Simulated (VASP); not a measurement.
# ZrTi2H4 (Fd-3m) in VASP: electric field gradients with r2SCAN

Aim: the electric field gradients of ZrTi2H4 with r2SCAN.

Everything below comes from runs of VASP 6.6.1. Logs are shortened: lines on timing, memory, paths and dates and some standing lists are left out, and cuts for length are marked.

## (1) The cell of the first run

It takes space group Fd-3m (No. 227, cubic). The conventional cell has a = 8.131 Å, b = 8.131 Å, c = 8.131 Å, α = 90.00°, β = 90.00°, γ = 90.00°. Zr (site symmetry -43m) has 4 H at 2.03 Å within 2.7 Å. Within 2.5 Å of Ti (site symmetry -3m) lie 6 H at 1.89 Å. Within 2.5 Å of H (site symmetry 3m) lie 3 Ti at 1.89 Å and 1 Zr at 2.03 Å and 3 H at 2.43 Å.

## (2) Electric field gradients, r2SCAN

POSCAR reads:

```
ZrTi2H4
1.0
    0.0000000000      4.0655794400      4.0655794400
    4.0655794400      0.0000000000      4.0655794400
    4.0655794400      4.0655794400      0.0000000000
Zr Ti H
2 4 8
Direct
    0.2500000000      0.2500000000      0.2500000000
    0.0000000000      0.0000000000      0.0000000000
    0.6250000000      0.6250000000      0.1250000000
    0.6250000000      0.1250000000      0.6250000000
    0.1250000000      0.6250000000      0.6250000000
    0.6250000000      0.6250000000      0.6250000000
    0.8557067100      0.8557067100      0.4328798700
    0.8557067100      0.4328798700      0.8557067100
    0.4328798700      0.8557067100      0.8557067100
    0.8557067100      0.8557067100      0.8557067100
    0.3942932900      0.3942932900      0.8171201300
    0.3942932900      0.8171201300      0.3942932900
    0.8171201300      0.3942932900      0.3942932900
    0.3942932900      0.3942932900      0.3942932900
```

INCAR.step1 reads:

```
SYSTEM = ZrTi2H4
PREC     = Accurate       ! precision mode
ENCUT    = 520            ! plane-wave cutoff, eV
ISMEAR   = -1             ! smearing method
SIGMA    = 0.05           ! smearing width, eV
LREAL    = .FALSE.        ! projectors in reciprocal space
LASPH    = .TRUE.         ! aspherical terms in the spheres
NELM     = 100            ! most SCF steps
NBANDS   = 53             ! bands
GGA      = PE             ! functional
ALGO     = Normal         ! electronic algorithm
EDIFF    = 1E-4           ! SCF threshold, eV
LWAVE    = .TRUE.         ! write WAVECAR
LCHARG   = .FALSE.        ! write CHGCAR
```

INCAR.step2 reads:

```
SYSTEM = ZrTi2H4
PREC     = Accurate       ! precision mode
ENCUT    = 520            ! plane-wave cutoff, eV
EDIFF    = 1E-8           ! SCF threshold, eV
ISMEAR   = -1             ! smearing method
SIGMA    = 0.05           ! smearing width, eV
LREAL    = .FALSE.        ! projectors in reciprocal space
LASPH    = .TRUE.         ! aspherical terms in the spheres
NELM     = 100            ! most SCF steps
ALGO     = Normal         ! electronic algorithm
ISIF     = 2              ! what is computed and relaxed
LWAVE    = .FALSE.        ! write WAVECAR
LCHARG   = .FALSE.        ! write CHGCAR
METAGGA  = R2SCAN         ! meta-GGA
LMIXTAU  = .TRUE.       
LEFG     = .TRUE.       
NBANDS   = 53             ! bands
ISTART   = 1
```

KPOINTS reads:

```
regular mesh
0
G
  7 7 7
  0 0 0
```

Potentials or basis: VASP PAW PBE potentials, release 64 (Zr_sv, Ti_sv, H).

Command:

```console
cat potpaw_PBE.64/Zr_sv/POTCAR potpaw_PBE.64/Ti_sv/POTCAR potpaw_PBE.64/H/POTCAR > POTCAR
cp INCAR.step1 INCAR
mpirun -np 1 vasp_std > vasp.out
cp INCAR.step2 INCAR
mpirun -np 1 vasp_std > vasp.out
```

OUTCAR:

```text
SYSTEM = ZrTi2H4
   PREC = Accurate
   ENCUT = 520
   EDIFF = 1E-8
   ISMEAR = -1
   LREAL = .FALSE.
   LASPH = .TRUE.
   NELM = 100
   ISIF = 2
   METAGGA = R2SCAN
   ISTART = 1

 ion  position               nearest neighbor table
   1  0.250  0.250  0.250-  11 2.03  12 2.03  13 2.03  14 2.03   4 3.37   5 3.37   3 3.37   6 3.37
                             5 3.37   6 3.37   4 3.37   6 3.37   4 3.37   3 3.37   3 3.37   5 3.37
   2  0.000  0.000  0.000-   7 2.03   8 2.03   9 2.03  10 2.03   6 3.37   3 3.37   4 3.37   5 3.37
                             4 3.37   6 3.37   5 3.37   6 3.37   3 3.37   3 3.37   4 3.37   5 3.37
   3  0.625  0.625  0.125-  10 1.89  14 1.89   8 1.89  12 1.89  13 1.89   9 1.89   6 2.87   4 2.87
                             5 2.87   6 2.87   4 2.87   5 2.87   1 3.37   2 3.37   2 3.37   1 3.37
   4  0.625  0.125  0.625-  10 1.89  14 1.89   7 1.89  11 1.89  13 1.89   9 1.89   6 2.87   3 2.87
                             3 2.87   5 2.87   6 2.87   5 2.87   1 3.37   2 3.37   2 3.37   1 3.37
   5  0.125  0.625  0.625-  10 1.89  14 1.89   7 1.89  11 1.89  12 1.89   8 1.89   6 2.87   3 2.87
                             4 2.87   3 2.87   4 2.87   6 2.87   1 3.37   2 3.37   1 3.37   2 3.37
   6  0.625  0.625  0.625-   7 1.89   8 1.89   9 1.89  11 1.89  12 1.89  13 1.89   3 2.87   4 2.87
                             5 2.87   3 2.87   4 2.87   5 2.87   2 3.37   1 3.37   2 3.37   1 3.37
   7  0.856  0.856  0.433-   6 1.89   5 1.89   4 1.89   2 2.03
   8  0.856  0.433  0.856-   6 1.89   5 1.89   3 1.89   2 2.03
   9  0.433  0.856  0.856-   6 1.89   4 1.89   3 1.89   2 2.03
  10  0.856  0.856  0.856-   3 1.89   4 1.89   5 1.89   2 2.03
  11  0.394  0.394  0.817-   6 1.89   5 1.89   4 1.89   1 2.03
  12  0.394  0.817  0.394-   6 1.89   5 1.89   3 1.89   1 2.03
  13  0.817  0.394  0.394-   6 1.89   4 1.89   3 1.89   1 2.03
  14  0.394  0.394  0.394-   3 1.89   4 1.89   5 1.89   1 2.03

  LATTYP: Found a face centered cubic cell.
 ALAT       =     8.1311588800

  Lattice vectors:

 A1 = (   0.0000000000,   4.0655794400,   4.0655794400)
 A2 = (   4.0655794400,   0.0000000000,   4.0655794400)
 A3 = (   4.0655794400,   4.0655794400,   0.0000000000)

Analysis of symmetry for initial positions (statically):
=====================================================================
 Subroutine PRICEL returns:
 Original cell was already a primitive cell.

 Routine SETGRP: Setting up the symmetry group for a
 face centered cubic supercell.

 Subroutine GETGRP returns: Found 48 space group operations
 (whereof 24 operations were pure point group operations)
 out of a pool of 48 trial point group operations.

The static configuration has the point symmetry T_d .
 The point group associated with its full space group is O_h .

Analysis of symmetry for dynamics (positions and initial velocities):
=====================================================================
 Subroutine PRICEL returns:
 Original cell was already a primitive cell.

 Routine SETGRP: Setting up the symmetry group for a
 face centered cubic supercell.

 Subroutine GETGRP returns: Found 48 space group operations
 (whereof 24 operations were pure point group operations)
 out of a pool of 48 trial point group operations.

The dynamic configuration has the point symmetry T_d .
 The point group associated with its full space group is O_h .

 Subroutine INISYM returns: Found 48 space group operations
 (whereof 24 operations are pure point group operations),
 and found     1 'primitive' translations

----------------------------------------------------------------------------------------

                                     Primitive cell

  volume of cell :     134.3994

  direct lattice vectors                    reciprocal lattice vectors
     0.000000000  4.065579440  4.065579440    -0.122983699  0.122983699  0.122983699
     4.065579440  0.000000000  4.065579440     0.122983699 -0.122983699  0.122983699
     4.065579440  4.065579440  0.000000000     0.122983699  0.122983699 -0.122983699

  length of vectors
[... 139 lines left out ...]
 number of electron      80.0000008 magnetization

 Free energy of the ion-electron system (eV)
  ---------------------------------------------------
  ext. energy  EPLUGINS =         0.00000000
  ---------------------------------------------------
  free energy    TOTEN  =      -132.39292451 eV

  energy without entropy =     -132.37899020  energy(sigma->0) =     -132.38595736

 E-fermi :   7.6666     XC(G=0): -12.1918

 val. band max:        7.5778319259   @ k =  -0.2857   0.4286   0.1429
 cond. band min:       7.7484350555   @ k =  -0.2857   0.4286   0.1429
 fundamental gap:      0.1706031296
 Fermi energy:         7.6665613930

 k-point     1 :       0.0000    0.0000    0.0000
  band No.  band energies     occupation
      1     -51.2444      2.00000
      2     -51.1387      2.00000
      3     -51.1387      2.00000
      4     -51.1387      2.00000
      5     -42.8181      2.00000
      6     -42.7875      2.00000
[... 1089 lines left out ...]
     51      10.5943      0.00000
     52      10.6713      0.00000
 [bands above 52 left out]

------------------------ aborting loop because EDIFF is reached ----------------------------------------

  FORCE on cell =-STRESS in cart. coord.  units (eV):
  Direction    XX          YY          ZZ          XY          YZ          ZX
  --------------------------------------------------------------------------------------
  -------------------------------------------------------------------------------------
  Total       -0.0140043     -0.0140043     -0.0140043      0.0000000      0.0000000     -0.0000000
  in kB       -0.1669460     -0.1669460     -0.1669460      0.0000000      0.0000000     -0.0000000
  external PRESSURE =      -0.1669460 kB  Pullay stress =       0.0000000 kB

 VOLUME and BASIS-vectors are now :
 -----------------------------------------------------------------------------
  energy-cutoff  :      520.00
  volume of cell :      134.40
      direct lattice vectors                 reciprocal lattice vectors
     0.000000000  4.065579440  4.065579440    -0.122983699  0.122983699  0.122983699
     4.065579440  0.000000000  4.065579440     0.122983699 -0.122983699  0.122983699
     4.065579440  4.065579440  0.000000000     0.122983699  0.122983699 -0.122983699

 POSITION                                       TOTAL-FORCE (eV/Angst)
 -----------------------------------------------------------------------------------
      2.03279      2.03279      2.03279         0.000000      0.000000      0.000000
      0.00000      0.00000      0.00000         0.000000      0.000000      0.000000
      3.04918      3.04918      5.08197         0.000000      0.000000      0.000000
      3.04918      5.08197      3.04918         0.000000      0.000000      0.000000
      5.08197      3.04918      3.04918         0.000000      0.000000      0.000000
      5.08197      5.08197      5.08197         0.000000      0.000000      0.000000
      5.23885      5.23885      6.95789         0.011126      0.011126     -0.011126
      5.23885      6.95789      5.23885         0.011126     -0.011126      0.011126
      6.95789      5.23885      5.23885        -0.011126      0.011126      0.011126
      6.95789      6.95789      6.95789        -0.011126     -0.011126     -0.011126
      4.92510      4.92510      3.20606        -0.011126     -0.011126      0.011126
      4.92510      3.20606      4.92510        -0.011126      0.011126     -0.011126
      3.20606      4.92510      4.92510         0.011126     -0.011126     -0.011126
      3.20606      3.20606      3.20606         0.011126      0.011126      0.011126
 -----------------------------------------------------------------------------------
    total drift:                                0.000000      0.000000     -0.000000

  FREE ENERGIE OF THE ION-ELECTRON SYSTEM (eV)
  ---------------------------------------------------
  free  energy   TOTEN  =      -132.3929245091 eV

  energy  without entropy=     -132.3789902035  energy(sigma->0) =     -132.38595736

 Electric field gradients (V/A^2)
---------------------------------------------------------------------
 ion       V_xx      V_yy      V_zz      V_xy      V_xz      V_yz
---------------------------------------------------------------------
   1       0.000    -0.000    -0.000    -0.000    -0.000    -0.000
   2       0.000    -0.000    -0.000    -0.000    -0.000    -0.000
   3       0.000     0.000    -0.000   -16.261    16.260    16.260
   4       0.000    -0.000     0.000    16.260   -16.261    16.260
   5      -0.000     0.000     0.000    16.260    16.260   -16.261
   6      -0.000     0.000     0.000   -16.261   -16.261   -16.261
   7      -0.000    -0.000     0.000     1.474    -1.473    -1.473
   8      -0.000     0.000    -0.000    -1.473     1.474    -1.473
   9       0.000    -0.000    -0.000    -1.473    -1.473     1.474
  10       0.000    -0.000     0.000     1.474     1.474     1.474
  11      -0.000    -0.000     0.000     1.474    -1.473    -1.473
  12      -0.000     0.000    -0.000    -1.473     1.474    -1.473
  13       0.000    -0.000    -0.000    -1.473    -1.473     1.474
  14      -0.000     0.000     0.000     1.474     1.474     1.474
---------------------------------------------------------------------

 Electric field gradients after diagonalization (V/A^2)
 (convention: |V_zz| > |V_xx| > |V_yy|)
----------------------------------------------------------------------
 ion       V_xx      V_yy      V_zz     asymmetry (V_yy - V_xx)/ V_zz
----------------------------------------------------------------------
   1       0.000     0.000    -0.000       0.000
   2       0.000     0.000    -0.000       0.000
   3      16.261    16.259   -32.520       0.000
   4      16.261    16.259   -32.520       0.000
   5      16.261    16.259   -32.520       0.000
   6      16.261    16.261   -32.522       0.000
   7      -1.475    -1.473     2.947       0.001
   8      -1.475    -1.473     2.947       0.001
   9      -1.475    -1.473     2.947       0.001
  10      -1.474    -1.474     2.948       0.000
  11      -1.475    -1.473     2.947       0.001
  12      -1.475    -1.473     2.947       0.001
  13      -1.475    -1.473     2.947       0.001
  14      -1.474    -1.474     2.948       0.000
----------------------------------------------------------------------

           NMR quadrupolar parameters

 Cq : quadrupolar parameter    Cq=e*Q*V_zz/h
 eta: asymmetry parameters     (V_yy - V_xx)/ V_zz
 Q  : nuclear electric quadrupole moment in mb (millibarn)
----------------------------------------------------------------------
 ion       Cq(MHz)       eta       Q (mb)
----------------------------------------------------------------------
   1      -0.000       0.000       1.000
   2      -0.000       0.000       1.000
   3      -0.079       0.000       1.000
   4      -0.079       0.000       1.000
   5      -0.079       0.000       1.000
   6      -0.079       0.000       1.000
   7       0.007       0.001       1.000
   8       0.007       0.001       1.000
   9       0.007       0.001       1.000
  10       0.007       0.000       1.000
  11       0.007       0.001       1.000
  12       0.007       0.001       1.000
  13       0.007       0.001       1.000
  14       0.007       0.000       1.000
----------------------------------------------------------------------
```

Run time: 20 min. Hardware: 1 thread of Intel Xeon Platinum 8488C (Sapphire Rapids), shared host; peak memory 0.44 GiB.

Results:

- Free energy: -132.3929 eV
- Pressure: 0.0 GPa
- Largest force: 0.019 eV/Å
- Band gap on the k mesh: 0.17 eV
- Largest electric field gradient by atom: Zr +0.0; Ti -32.5; H +2.9 V/Å²

Forces on the atoms (eV/Å):
```
Zr   0.000  0.000  0.000
Zr   0.000  0.000  0.000
Ti   0.000  0.000  0.000
Ti   0.000  0.000  0.000
Ti   0.000  0.000  0.000
Ti   0.000  0.000  0.000
H    0.011  0.011 -0.011
H    0.011 -0.011  0.011
H   -0.011  0.011  0.011
H   -0.011 -0.011 -0.011
H   -0.011 -0.011  0.011
H   -0.011  0.011 -0.011
H    0.011 -0.011 -0.011
H    0.011  0.011  0.011
```

Electric field gradients, principal values (V/Å²):
| atom | least | middle | greatest (by size) |
| --- | --- | --- | --- |
| 1 Zr | 0.000 | 0.000 | 0.000 |
| 2 Zr | 0.000 | 0.000 | 0.000 |
| 3 Ti | 16.259 | 16.261 | -32.520 |
| 4 Ti | 16.259 | 16.261 | -32.520 |
| 5 Ti | 16.259 | 16.261 | -32.520 |
| 6 Ti | 16.261 | 16.261 | -32.522 |
| 7 H | -1.473 | -1.475 | 2.947 |
| 8 H | -1.473 | -1.475 | 2.947 |
| 9 H | -1.473 | -1.475 | 2.947 |
| 10 H | -1.474 | -1.474 | 2.948 |
| 11 H | -1.473 | -1.475 | 2.947 |
| 12 H | -1.473 | -1.475 | 2.947 |
| 13 H | -1.473 | -1.475 | 2.947 |
| 14 H | -1.474 | -1.474 | 2.948 |

Caveat: without QUAD_EFG the Cq values of the log hold for a quadrupole moment of 1 mb, not for the nuclei; the PAW data sets were made with another functional, which shifts forces and pressure a little; an odd mesh through Γ misses points on the zone boundary, where band edges can lie.
